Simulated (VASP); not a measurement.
# ZnPt (P4/mmm) in VASP: a series of runs, part 2 of 2

VASP 6.6.1. The steps go on from the part before.

**3. Electric field gradients, PBEsol (14.97 Å³/atom)**

The input, INCAR:

```
SYSTEM = ZnPt
  PREC = Accurate
  ENCUT = 520
  EDIFF = 1E-8
  ISMEAR = -1
  SIGMA = 0.05
  LREAL = .False.
  LASPH = .True.
  NELM = 60
  ALGO = Normal
  ISIF = 2
  LWAVE = .False.
  LCHARG = .False.
  GGA = PS
  LEFG = .True.
  NBANDS = 18
```

The input, KPOINTS:

```
regular mesh
0
Gamma
  11 11 9
  0 0 0
```

The input, POSCAR:

```
ZnPt
1.0
    2.9016885325      0.0000000000      0.0000000000
    0.0000000000      2.9016885325      0.0000000000
    0.0000000000      0.0000000000      3.5561895074
Zn Pt
1 1
Direct
    0.5000000000      0.5000000000      0.5000000000
    0.0000000000      0.0000000000      0.0000000000
```

Potentials or basis: VASP PAW PBE potentials, release 64 (Zn, Pt).

Run with:

```
$ cat potpaw_PBE.64/Zn/POTCAR potpaw_PBE.64/Pt/POTCAR > POTCAR
$ mpirun -np 1 vasp_std > vasp.out
```

OUTCAR:

```text
SYSTEM = ZnPt
   PREC = Accurate
   ENCUT = 520
   EDIFF = 1E-8
   ISMEAR = -1
   LREAL = .False.
   LASPH = .True.
   NELM = 60
   ISIF = 2
   GGA = PS

 ion  position               nearest neighbor table
   1  0.500  0.500  0.500-   2 2.72   2 2.72   2 2.72   2 2.72   2 2.72   2 2.72   2 2.72   2 2.72

   2  0.000  0.000  0.000-   1 2.72   1 2.72   1 2.72   1 2.72   1 2.72   1 2.72   1 2.72   1 2.72

  LATTYP: Found a simple tetragonal cell.
 ALAT       =     2.9016885325
 C/A-ratio  =     1.2255586592

  Lattice vectors:

 A1 = (   2.9016885325,   0.0000000000,   0.0000000000)
 A2 = (   0.0000000000,   2.9016885325,   0.0000000000)
 A3 = (   0.0000000000,   0.0000000000,   3.5561895074)

Analysis of symmetry for initial positions (statically):
=====================================================================
 Subroutine PRICEL returns:
 Original cell was already a primitive cell.

 Routine SETGRP: Setting up the symmetry group for a
 simple tetragonal supercell.

 Subroutine GETGRP returns: Found 16 space group operations
 (whereof 16 operations were pure point group operations)
 out of a pool of 16 trial point group operations.

The static configuration has the point symmetry D_4h.

Analysis of symmetry for dynamics (positions and initial velocities):
=====================================================================
 Subroutine PRICEL returns:
 Original cell was already a primitive cell.

 Routine SETGRP: Setting up the symmetry group for a
 simple tetragonal supercell.

 Subroutine GETGRP returns: Found 16 space group operations
 (whereof 16 operations were pure point group operations)
[... 160 lines left out ...]
      2      -0.7726      2.00000
      3      -0.7443      2.00000
      4      -0.0664      2.00000
      5      -0.0664      2.00000
      6       0.1347      2.00000
[... 481 lines left out ...]
      5      -0.0295      2.00000
      6       0.0884      2.00000
[... 10 lines left out ...]
     17      23.2330      0.00000
     18      24.6751      0.00000

 [... further k-points ...]

------------------------ aborting loop because EDIFF is reached ----------------------------------------

  FORCE on cell =-STRESS in cart. coord.  units (eV):
  Direction    XX          YY          ZZ          XY          YZ          ZX
  --------------------------------------------------------------------------------------
  -------------------------------------------------------------------------------------
  Total       -2.1949089     -2.1949089     -2.1255016      0.0000000      0.0000000      0.0000000
  in kB     -117.4466419   -117.4466419   -113.7327463      0.0000000      0.0000000      0.0000000
  external PRESSURE =    -116.2086767 kB  Pullay stress =       0.0000000 kB

 VOLUME and BASIS-vectors are now :
 -----------------------------------------------------------------------------
  energy-cutoff  :      520.00
  volume of cell :       29.94
      direct lattice vectors                 reciprocal lattice vectors
     2.901688533  0.000000000  0.000000000     0.344626926  0.000000000  0.000000000
     0.000000000  2.901688533  0.000000000     0.000000000  0.344626926  0.000000000
     0.000000000  0.000000000  3.556189507     0.000000000  0.000000000  0.281199862

 POSITION                                       TOTAL-FORCE (eV/Angst)
 -----------------------------------------------------------------------------------
      1.45084      1.45084      1.77809         0.000000      0.000000      0.000000
      0.00000      0.00000      0.00000         0.000000      0.000000      0.000000
 -----------------------------------------------------------------------------------
    total drift:                                0.000000      0.000000     -0.000000

  FREE ENERGIE OF THE ION-ELECTRON SYSTEM (eV)
  ---------------------------------------------------
  free  energy   TOTEN  =        -9.6011720889 eV

  energy  without entropy=       -9.5954415071  energy(sigma->0) =       -9.59830680

 Electric field gradients (V/A^2)
---------------------------------------------------------------------
 ion       V_xx      V_yy      V_zz      V_xy      V_xz      V_yz
---------------------------------------------------------------------
   1       9.701     9.701   -19.403     0.000    -0.000     0.000
   2     -86.786   -86.786   173.572     0.000    -0.000    -0.000
---------------------------------------------------------------------

 Electric field gradients after diagonalization (V/A^2)
 (convention: |V_zz| > |V_xx| > |V_yy|)
----------------------------------------------------------------------
 ion       V_xx      V_yy      V_zz     asymmetry (V_yy - V_xx)/ V_zz
----------------------------------------------------------------------
   1       9.701     9.701   -19.403       0.000
   2     -86.786   -86.786   173.572       0.000
----------------------------------------------------------------------

           NMR quadrupolar parameters

 Cq : quadrupolar parameter    Cq=e*Q*V_zz/h
 eta: asymmetry parameters     (V_yy - V_xx)/ V_zz
 Q  : nuclear electric quadrupole moment in mb (millibarn)
----------------------------------------------------------------------
 ion       Cq(MHz)       eta       Q (mb)
----------------------------------------------------------------------
   1      -0.047       0.000       1.000
   2       0.420       0.000       1.000
----------------------------------------------------------------------
```

stdout:

```text
POSCAR found type information on POSCAR ZnPt
 POSCAR found :  2 types and       2 ions
 scaLAPACK will be used
 -----------------------------------------------------------------------------
|                                                                             |
|                                                                             |
|     You enforced a specific xc type in the INCAR file but a different       |
|     I HOPE YOU KNOW WHAT YOU ARE DOING!                                     |
|                                                                             |
 -----------------------------------------------------------------------------

 LDA part: xc-table for (Slater+PW92), standard interpolation
 POSCAR, INCAR and KPOINTS ok, starting setup
 FFT: planning ... GRIDC
 FFT: planning ... GRID_SOFT
 FFT: planning ... GRID
 WAVECAR not read
 entering main loop
ion   1

ion   2
```

Run time: 36 s. Hardware: 1 thread of Intel Xeon Platinum 8175M at 2.50GHz (Skylake/Cascade Lake), shared host; peak memory 0.19 GiB.

Results:

| Item | Value |
| --- | --- |
| Free energy | -9.6012 eV |
| Pressure | -11.6 GPa |
| Band gap on the k mesh | zero (bands 11 and 12 overlap by 4.01 eV) |
| Largest electric field gradient by atom | Zn -19.4; Pt +173.6 V/Å² |

Electric field gradients, principal values (V/Å²):
```
atom    least   middle  greatest (by size)
1 Zn    9.701    9.701             -19.403
2 Pt  -86.786  -86.786             173.572
```

Caveat: the cell stands under tension; without QUAD_EFG the Cq values of the log hold for a quadrupole moment of 1 mb, not for the nuclei; the PAW data sets were made with another functional, which shifts forces and pressure a little; spin-orbit coupling is left out, which moves the levels of the heavy elements.
